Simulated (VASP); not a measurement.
# Na2CdO2 (C2/m) in VASP: a series of runs

The runs below take Na2CdO2 through single point, relaxation of cell and atoms, with PBE.

Everything below comes from runs of VASP 6.6.1. Logs are shortened: lines on timing, memory, paths and dates and some standing lists are left out, and cuts for length are marked.

### 1 The cell of the first run

The structure is monoclinic, space group C2/m (No. 12). Conventional cell: a = 8.082 Å, b = 6.123 Å, c = 3.316 Å, α = 90.00°, β = 107.28°, γ = 90.00°. Within 3.1 Å of Na (site symmetry m) lie 6 O at 2.31 to 3.02 Å and 1 Na at 2.67 Å and 1 Cd at 3.08 Å. Cd (site symmetry 2/m) has 4 O at 2.23 Å within 3.0 Å. O (site symmetry 2) has 2 Cd at 2.23 Å and 4 Na at 2.31 to 2.93 Å and 1 O at 3.00 Å within 3.0 Å.

### 2 Single point, PBE

INCAR reads:

```
PREC     = Accurate       # precision mode
ENCUT    = 600            # plane-wave cutoff, eV
EDIFF    = 1E-6           # SCF threshold, eV
ISMEAR   = 0              # smearing method
SIGMA    = 0.1            # smearing width, eV
LREAL    = False          # projectors in reciprocal space
LASPH    = True           # aspherical terms in the spheres
NELM     = 120            # most SCF steps
ALGO     = Normal         # electronic algorithm
ISIF     = 2              # what is computed and relaxed
LWAVE    = False          # write WAVECAR
LCHARG   = False          # write CHGCAR
GGA      = PE             # functional
NBANDS   = 27             # bands
GGA_COMPAT= False
```

KPOINTS reads:

```
regular mesh
0
Gamma
  4 4 6
```

POSCAR reads:

```
Na2CdO2
1.0
    4.0409047484     -3.0616664843      0.0000000000
    4.0409047484      3.0616664843      0.0000000000
   -0.9850980044      0.0000000000      3.1658315405
Na Cd O
2 1 2
Direct
    0.3390424134      0.3390424134      0.7355078752
    0.6609575866      0.6609575866      0.2644921248
    0.0000000000      0.0000000000      0.0000000000
    0.7552266031      0.2447733969      0.5000000000
    0.2447733969      0.7552266031      0.5000000000
```

Potentials or basis: VASP PAW PBE potentials, release 64 (Na_pv, Cd, O).

Command:

```
> cat potpaw_PBE.64/Na_pv/POTCAR potpaw_PBE.64/Cd/POTCAR potpaw_PBE.64/O/POTCAR > POTCAR
> mpirun -np 1 vasp_std > vasp.out
```

OUTCAR:

```text
PREC = Accurate
   ENCUT = 600
   EDIFF = 1E-6
   ISMEAR = 0
   LREAL = False
   LASPH = True
   NELM = 120
   ISIF = 2
   GGA = PE

 ion  position               nearest neighbor table
   1  0.339  0.339  0.736-   4 2.31   5 2.31   2 2.67   3 3.08   3 3.12
   2  0.661  0.661  0.264-   4 2.31   5 2.31   1 2.67   3 3.08   3 3.12
   3  0.000  0.000  0.000-   4 2.23   5 2.23   4 2.23   5 2.23   1 3.08   2 3.08   2 3.12   1 3.12

   4  0.755  0.245  0.500-   3 2.23   3 2.23   1 2.31   2 2.31
   5  0.245  0.755  0.500-   3 2.23   3 2.23   1 2.31   2 2.31

  LATTYP: Found a base centered monoclinic cell.
 ALAT       =     8.0818094968
 B/A-ratio  =     0.7576685606
 C/A-ratio  =     0.4102491370
 COS(beta)  =    -0.2971140259

  Lattice vectors:

 A1 = (   4.0409047484,  -3.0616664843,   0.0000000000)
 A2 = (   4.0409047484,   3.0616664843,   0.0000000000)
 A3 = (  -0.9850980044,   0.0000000000,   3.1658315405)

Analysis of symmetry for initial positions (statically):
=====================================================================
 Subroutine PRICEL returns:
 Original cell was already a primitive cell.

 Routine SETGRP: Setting up the symmetry group for a
 base centered monoclinic supercell.

 Subroutine GETGRP returns: Found  4 space group operations
 (whereof  4 operations were pure point group operations)
 out of a pool of  4 trial point group operations.

The static configuration has the point symmetry C_2h.

Analysis of symmetry for dynamics (positions and initial velocities):
=====================================================================
 Subroutine PRICEL returns:
 Original cell was already a primitive cell.

 Routine SETGRP: Setting up the symmetry group for a
 base centered monoclinic supercell.

 Subroutine GETGRP returns: Found  4 space group operations
 (whereof  4 operations were pure point group operations)
 out of a pool of  4 trial point group operations.

The dynamic configuration has the point symmetry C_2h.

 Subroutine INISYM returns: Found  4 space group operations
 (whereof  4 operations are pure point group operations),
 and found     1 'primitive' translations

----------------------------------------------------------------------------------------

                                     Primitive cell

  volume of cell :      78.3347

  direct lattice vectors                    reciprocal lattice vectors
     4.040904748 -3.061666484  0.000000000     0.123734666 -0.163309754  0.038501977
     4.040904748  3.061666484  0.000000000     0.123734666  0.163309754  0.038501977
    -0.985098004  0.000000000  3.165831541     0.000000000  0.000000000  0.315872777

  length of vectors
     5.069784300  5.069784300  3.315555371     0.208477206  0.208477206  0.315872777

  position of ions in fractional coordinates (direct lattice)
     0.339042413  0.339042413  0.735507875
     0.660957587  0.660957587  0.264492125
     0.000000000  0.000000000  0.000000000
     0.755226603  0.244773397  0.500000000
     0.244773397  0.755226603  0.500000000

  ion indices of the primitive-cell ions
   primitive index   ion index
                 1           1
                 2           2
                 3           3
                 4           4
                 5           5

----------------------------------------------------------------------------------------

 KPOINTS: regular mesh

Automatic generation of k-mesh.
 Grid dimensions read from file:
 generate k-points for:    4    4    6

 Generating k-lattice:

  Cartesian coordinates                     Fractional coordinates (reciprocal lattice)
     0.030933667 -0.040827438  0.009625494     0.250000000  0.000000000  0.000000000
     0.030933667  0.040827438  0.009625494     0.000000000  0.250000000  0.000000000
     0.000000000  0.000000000  0.052645463     0.000000000  0.000000000  0.166666667

  Length of vectors
     0.052119302  0.052119302  0.052645463

  Shift w.r.t. Gamma in fractional coordinates (k-lattice)
     0.000000000  0.000000000  0.000000000

 Subroutine IBZKPT returns following result:
 ===========================================

 Found     34 irreducible k-points:

 Following reciprocal coordinates:
            Coordinates               Weight
  0.000000  0.000000  0.000000      1.000000
  0.250000  0.000000 -0.000000      4.000000
  0.500000  0.000000 -0.000000      2.000000
  0.250000  0.250000 -0.000000      2.000000
  0.500000  0.250000 -0.000000      4.000000
 -0.250000  0.250000  0.000000      2.000000
[... 16 lines left out ...]
  0.500000  0.250000  0.333333      4.000000
 -0.250000  0.250000  0.333333      4.000000
 [... further k-points ...]
   k-points           NKPTS =     34   k-points in BZ     NKDIM =     34   number of bands    NBANDS=     27
   number of dos      NEDOS =    301   number of ions     NIONS =      5
   total plane-waves  NPLWV =  49392
   dimension x,y,z NGX =    42 NGY =   42 NGZ =   28
   dimension x,y,z NGXF=    84 NGYF=   84 NGZF=   56
[... 35 lines left out ...]
  Fermi-wavevector in a.u.,A,eV,Ry     =   1.286327  2.430805 22.512693  1.654636
  Thomas-Fermi vector in A             =   2.418408
   LORBIT       =      0    0 simple, 1 ext, 2 COOP (PROOUT), +10 PAW based schemes
   GGA     = PE    functional components
   LHFCALC =     F    Hartree Fock is set to
   AEXX    =    0.0000 exact exchange contribution
   IVDW    =     0    specifies the selected vdW correction
   LEPSILON=     F    determine dielectric tensor
   LRPA    =     F    only Hartree local field effects (RPA)
 non-spin polarized calculation
 Gauss-broadening in eV      SIGMA  =   0.10
  energy-cutoff  :      600.00
  volume of cell :       78.33
 maximum number of plane-waves:      2632
 NGX is ok and might be reduce to    42
   NGX = 21   NGY = 21   NGZ = 13

 number of electron      37.9999989 magnetization

 Free energy of the ion-electron system (eV)
  ---------------------------------------------------
  ext. energy  EPLUGINS =         0.00000000
  ---------------------------------------------------
  free energy    TOTEN  =       -18.40897099 eV

  energy without entropy =      -18.40679661  energy(sigma->0) =      -18.40788380

 E-fermi :   1.3312     XC(G=0):  -9.3121

 val. band max:        1.3228837604   @ k =   0.0000   0.0000   0.0000
 cond. band min:       2.2867575961   @ k =   0.2500   0.0000  -0.0000
 fundamental gap:      0.9638738357
 Fermi energy:         1.3312422031

 k-point     1 :       0.0000    0.0000    0.0000
  band No.  band energies     occupation
      1     -22.0920      2.00000
      2     -21.9218      2.00000
      3     -21.9019      2.00000
      4     -21.8992      2.00000
      5     -21.8917      2.00000
      6     -21.8752      2.00000
[... 19 lines left out ...]
     26      11.7512      0.00000
     27      13.5232      0.00000

 k-point     2 :       0.2500    0.0000   -0.0000
  band No.  band energies     occupation
      1     -22.0921      2.00000
      2     -21.9252      2.00000
      3     -21.9123      2.00000
      4     -21.8998      2.00000
      5     -21.8822      2.00000
      6     -21.8747      2.00000
[... 19 lines left out ...]
     26      12.1469      0.00000
     27      13.0305      0.00000

 k-point     3 :       0.5000    0.0000   -0.0000
  band No.  band energies     occupation
      1     -22.0921      2.00000
      2     -21.9313      2.00000
      3     -21.9157      2.00000
      4     -21.9004      2.00000
      5     -21.8766      2.00000
      6     -21.8747      2.00000
[... 19 lines left out ...]
     26      12.4618      0.00000
     27      13.4397      0.00000

 k-point     4 :       0.2500    0.2500   -0.0000
  band No.  band energies     occupation
      1     -22.0921      2.00000
      2     -21.9254      2.00000
      3     -21.9248      2.00000
      4     -21.9006      2.00000
      5     -21.8761      2.00000
      6     -21.8713      2.00000
[... 19 lines left out ...]
     26      13.2291      0.00000
     27      13.6629      0.00000
[... 516 lines left out ...]
      4     -21.9153      2.00000
      5     -21.8845      2.00000
      6     -21.8657      2.00000
[... 19 lines left out ...]
     26      11.6278      0.00000
     27      11.6742      0.00000

 k-point    23 :       0.5000    0.2500    0.3333
  band No.  band energies     occupation
      1     -22.0971      2.00000
      2     -21.9806      2.00000
      3     -21.9189      2.00000
      4     -21.9100      2.00000
      5     -21.8854      2.00000
      6     -21.8701      2.00000
[... 19 lines left out ...]
     26      11.5303      0.00000
     27      12.8715      0.00000

 k-point    24 :      -0.2500    0.2500    0.3333
  band No.  band energies     occupation
      1     -22.0962      2.00000
      2     -21.9798      2.00000
      3     -21.9190      2.00000
      4     -21.9008      2.00000
      5     -21.8860      2.00000
      6     -21.8771      2.00000
[... 19 lines left out ...]
     26      11.1928      0.00000
     27      12.2927      0.00000

 [... further k-points ...]
[... 5 lines left out ...]
  --------------------------------------------------------------------------------------
  -------------------------------------------------------------------------------------
  Total       -0.0511106      0.3682152      0.2611078      0.0000000      0.0000000     -0.1167463
  in kB       -1.0453627      7.5310923      5.3404295      0.0000000      0.0000000     -2.3878089
  external PRESSURE =       3.9420530 kB  Pullay stress =       0.0000000 kB

 VOLUME and BASIS-vectors are now :
 -----------------------------------------------------------------------------
  energy-cutoff  :      600.00
  volume of cell :       78.33
      direct lattice vectors                 reciprocal lattice vectors
     4.040904748 -3.061666484  0.000000000     0.123734666 -0.163309754  0.038501977
     4.040904748  3.061666484  0.000000000     0.123734666  0.163309754  0.038501977
    -0.985098004  0.000000000  3.165831541     0.000000000  0.000000000  0.315872777

 POSITION                                       TOTAL-FORCE (eV/Angst)
 -----------------------------------------------------------------------------------
      2.01553      0.00000      2.32849        -0.005041      0.000000      0.026817
      5.08118      0.00000      0.83734         0.005041      0.000000     -0.026817
      0.00000      0.00000      0.00000        -0.000000      0.000000     -0.000000
      3.54836     -1.56284      1.58292        -0.000000      0.105940      0.000000
      3.54836      1.56284      1.58292         0.000000     -0.105940     -0.000000
 -----------------------------------------------------------------------------------
    total drift:                               -0.000000      0.000000      0.000000

  FREE ENERGIE OF THE ION-ELECTRON SYSTEM (eV)
  ---------------------------------------------------
  free  energy   TOTEN  =       -18.4089709853 eV

  energy  without entropy=      -18.4067966104  energy(sigma->0) =      -18.40788380
```

Wall time 2.5 min (1 thread of Intel Xeon 8259CL, shared host); peak memory 0.26 GiB.

What came out:

```
Free energy   : -18.4090 eV
Pressure      : 0.4 GPa
Largest force : 0.106 eV/Å
```

Forces on the atoms (eV/Å):
```
Na  -0.005  0.000  0.027
Na   0.005  0.000 -0.027
Cd   0.000  0.000  0.000
O    0.000  0.106  0.000
O    0.000 -0.106  0.000
```

Stress tensor (GPa, compression positive):
```
-0.10  0.00 -0.24
 0.00  0.75  0.00
-0.24  0.00  0.53
```

Levels at points of the mesh, in eV from the Fermi level:
```
           k point  band 15  band 16  band 17  band 18  band 19  band 20  band 21  band 22  band 23  band 24
(0.00, 0.00, 0.00)    -1.96    -1.69    -1.64    -1.06    -0.14    -0.01     3.03     7.26     7.30     7.94
(0.50, 0.00, 0.00)    -2.65    -2.04    -1.69    -1.56    -0.24     2.18     2.57     5.81     7.20     8.86
(0.50, 0.50, 0.00)    -3.45    -1.67    -1.11    -1.04    -0.12     2.56     3.32     4.06     5.96     9.64
(0.00, 0.00, 0.50)    -3.02    -2.90    -1.50    -1.36    -0.09     3.37     3.89     6.36     6.70     7.59
(0.50, 0.00, 0.50)    -3.22    -2.42    -1.62    -1.39    -0.92     3.50     3.80     5.74     7.12     8.48
(0.50, 0.50, 0.50)    -3.11    -2.98    -1.63    -1.32    -0.09     2.43     3.70     6.97     7.10     7.86
```

### 3 Relaxation of cell and atoms, PBE

INCAR reads:

```
PREC = Accurate ; ENCUT = 600
EDIFF = 1E-7 ; ISMEAR = 0
SIGMA = 0.1 ; LREAL = False
LASPH = True ; NELM = 120
ALGO = Normal ; ISIF = 3
LWAVE = False ; LCHARG = False
GGA = PE ; IBRION = 2
NSW = 90 ; EDIFFG = -0.04
GGA_COMPAT = False ; NELMIN = 4
```

KPOINTS reads:

```
Automatic mesh
0
Gamma
  4 4 6
```

POSCAR is that of step 2.

Potentials or basis: VASP PAW PBE potentials, release 64 (Na_pv, Cd, O).

Command:

```
> cat potpaw_PBE.64/Na_pv/POTCAR potpaw_PBE.64/Cd/POTCAR potpaw_PBE.64/O/POTCAR > POTCAR
> mpirun -np 1 vasp_std > vasp.out
```

Run time: 3.2 min. Hardware: 1 thread of Intel Xeon 8259CL, shared host; peak memory 0.27 GiB.

Results (log left out):

| Item | Value |
| --- | --- |
| Free energy | -18.4103 eV |
| Relaxed volume | 15.75 Å³/atom |
| Relaxed cell | a = 5.075 Å, b = 5.075 Å, c = 3.325 Å, α = 103.73°, β = 103.73°, γ = 74.52° |
| Space group after relaxing (to 0.05 Å) | C2/m (No. 12) |
| Energy gained by relaxing | 0.3 meV/atom |
| Ionic steps | 2 |
| Pressure after relaxing | -0.2 GPa |
| Largest force after relaxing | 0.020 eV/Å |

Forces on the atoms (eV/Å):
```
Na  -0.005  0.000  0.019
Na   0.005  0.000 -0.019
Cd   0.000  0.000  0.000
O    0.000 -0.005  0.000
O    0.000  0.005  0.000
```

The path:
| step | energy change (eV) | largest force (eV/Å) | pressure (GPa) | volume (Å³) |
| --- | --- | --- | --- | --- |
| 1 | 0.0000 | 0.1062 | 0.39 | 78.33 |
| 2 | -0.0013 | 0.0196 | -0.20 | 78.77 |

Final structure:
```
CELL_PARAMETERS angstrom
4.03886 -3.07255 -0.00457
4.03886 3.07255 -0.00457
-0.98818 0.00000 3.17492
ATOMIC_POSITIONS crystal
Na 0.33906 0.33906 0.73592
Na 0.66094 0.66094 0.26408
Cd 0.00000 0.00000 0.00000
O 0.75439 0.24561 0.50000
O 0.24561 0.75439 0.50000
```

Levels at points of the mesh, in eV from the Fermi level:
| k point | band 15 | band 16 | band 17 | band 18 | band 19 | band 20 | band 21 | band 22 | band 23 |
| --- | --- | --- | --- | --- | --- | --- | --- | --- | --- |
| (0.00, 0.00, 0.00) | -1.90 | -1.66 | -1.59 | -1.03 | -0.15 | 0.00 | 3.03 | 7.28 | 7.29 |
| (0.50, 0.00, 0.00) | -2.60 | -2.00 | -1.65 | -1.52 | -0.25 | 2.17 | 2.59 | 5.80 | 7.21 |
| (0.50, 0.50, 0.00) | -3.39 | -1.63 | -1.07 | -1.01 | -0.13 | 2.53 | 3.34 | 4.08 | 5.97 |
| (0.00, 0.00, 0.50) | -2.97 | -2.84 | -1.46 | -1.32 | -0.09 | 3.39 | 3.85 | 6.34 | 6.71 |
| (0.50, 0.00, 0.50) | -3.16 | -2.38 | -1.58 | -1.36 | -0.92 | 3.52 | 3.77 | 5.74 | 7.13 |
| (0.50, 0.50, 0.50) | -3.07 | -2.92 | -1.60 | -1.28 | -0.09 | 2.46 | 3.65 | 6.98 | 7.06 |

### 4 Single point, PBE, collinear spin, ferromagnetic start

INCAR reads:

```
SYSTEM = Na2CdO2
  ALGO = Normal
  EDIFF = 1E-6
  ENCUT = 600
  GGA = PE
  GGA_COMPAT = .FALSE.
  ISIF = 2
  ISMEAR = 0
  ISPIN = 2
  LASPH = .TRUE.
  LCHARG = .FALSE.
  LORBIT = 11
  LREAL = .FALSE.
  LWAVE = .FALSE.
  MAGMOM = 0 0 0 1 1
  NBANDS = 31
  NELM = 200
  PREC = Accurate
  SIGMA = 0.1
```

KPOINTS reads:

```
k-points
0
G
  6 6 4
  0 0 0
```

Edit POSCAR of step 3 so:

```diff
@@ -2,5 +2,5 @@
 1.0
-    4.0409047484     -3.0616664843      0.0000000000
-    4.0409047484      3.0616664843      0.0000000000
-   -0.9850980044      0.0000000000      3.1658315405
+    3.9504165213     -3.0616664843      0.8503649183
+    3.9504165213      3.0616664843      0.8503649183
+   -1.6292538233      0.0000000000      2.8876356073
 Na Cd O
```

Command:

```
> cat potpaw_PBE.64/Na_pv/POTCAR potpaw_PBE.64/Cd/POTCAR potpaw_PBE.64/O/POTCAR > POTCAR
> mpirun -np 1 vasp_std > vasp.out
```

Run time: 7.1 min. Hardware: 1 thread of Intel Xeon 8259CL, shared host; peak memory 0.39 GiB.

Results (log left out):

```yaml
Free_energy: -18.3974 eV
Pressure: 0.4 GPa
Largest_force: 0.115 eV/Å
Net_moment: 0.00 μB per cell
Valence_electrons_inside_the_program's_atomic_spheres: Na 6.05; Cd 10.31; O 4.91
```

Forces on the atoms (eV/Å):
```
Na  -0.009  0.000  0.026
Na   0.009  0.000 -0.026
Cd   0.000  0.000  0.000
O    0.000  0.115  0.000
O    0.000 -0.115  0.000
```

Stress tensor (GPa, compression positive):
```
 0.01  0.00 -0.42
 0.00  0.73  0.00
-0.42  0.00  0.47
```

Levels at points of the mesh, in eV from the Fermi level:
Spin up:
| k point | band 15 | band 16 | band 17 | band 18 | band 19 | band 20 | band 21 | band 22 | band 23 | band 24 |
| --- | --- | --- | --- | --- | --- | --- | --- | --- | --- | --- |
| (0.00, 0.00, 0.00) | -1.98 | -1.70 | -1.65 | -1.07 | -0.15 | -0.03 | 3.01 | 7.24 | 7.28 | 7.92 |
| (0.50, 0.00, 0.00) | -2.67 | -2.05 | -1.70 | -1.57 | -0.25 | 2.16 | 2.55 | 5.79 | 7.18 | 8.84 |
| (0.50, 0.50, 0.00) | -3.47 | -1.68 | -1.12 | -1.05 | -0.13 | 2.55 | 3.30 | 4.04 | 5.94 | 9.62 |
| (0.00, 0.00, 0.50) | -3.04 | -2.91 | -1.51 | -1.37 | -0.11 | 3.35 | 3.87 | 6.34 | 6.68 | 7.57 |
| (0.50, 0.00, 0.50) | -3.23 | -2.44 | -1.64 | -1.41 | -0.94 | 3.48 | 3.79 | 5.72 | 7.10 | 8.46 |
| (0.50, 0.50, 0.50) | -3.13 | -2.99 | -1.65 | -1.33 | -0.11 | 2.41 | 3.68 | 6.95 | 7.08 | 7.85 |
Spin down:
| k point | band 15 | band 16 | band 17 | band 18 | band 19 | band 20 | band 21 | band 22 | band 23 | band 24 |
| --- | --- | --- | --- | --- | --- | --- | --- | --- | --- | --- |
| (0.00, 0.00, 0.00) | -1.98 | -1.70 | -1.65 | -1.07 | -0.15 | -0.03 | 3.01 | 7.24 | 7.28 | 7.92 |
| (0.50, 0.00, 0.00) | -2.67 | -2.05 | -1.70 | -1.57 | -0.25 | 2.16 | 2.55 | 5.79 | 7.18 | 8.84 |
| (0.50, 0.50, 0.00) | -3.47 | -1.68 | -1.12 | -1.05 | -0.13 | 2.55 | 3.30 | 4.04 | 5.94 | 9.62 |
| (0.00, 0.00, 0.50) | -3.04 | -2.91 | -1.51 | -1.37 | -0.11 | 3.35 | 3.87 | 6.34 | 6.68 | 7.57 |
| (0.50, 0.00, 0.50) | -3.23 | -2.44 | -1.64 | -1.41 | -0.94 | 3.48 | 3.79 | 5.72 | 7.10 | 8.46 |
| (0.50, 0.50, 0.50) | -3.13 | -2.99 | -1.65 | -1.33 | -0.11 | 2.41 | 3.68 | 6.95 | 7.08 | 7.85 |

Caveat: the k points lie up to 0.50 Å⁻¹ apart.

### 5 Overview

```tsv
task	spin	cell	k mesh	pressure (GPa)	largest force (eV/Å)
single point	off	a = 5.070, b = 5.070, c = 3.316 Å, angles 103.7, 103.7, 74.3°, 5 atoms	4 × 4 × 6	0.4	0.11
relaxation of cell and atoms	off	relaxed from a = 5.070, b = 5.070, c = 3.316 Å, angles 103.7, 103.7, 74.3°, 5 atoms	4 × 4 × 6	-0.2	0.02
single point	collinear, ferromagnetic start	a = 5.070, b = 5.070, c = 3.316 Å, angles 103.7, 103.7, 74.3°, 5 atoms	6 × 6 × 4	0.4	0.12
```

Alike in all rows: level PBE; potentials or basis VASP PAW PBE potentials, release 64 (Na_pv, Cd, O); cutoff (eV) 600; smearing gaussian 0.1 eV.

Caveats: some runs use coarse meshes.

Absolute energies hang on the potentials; compare differences alone.
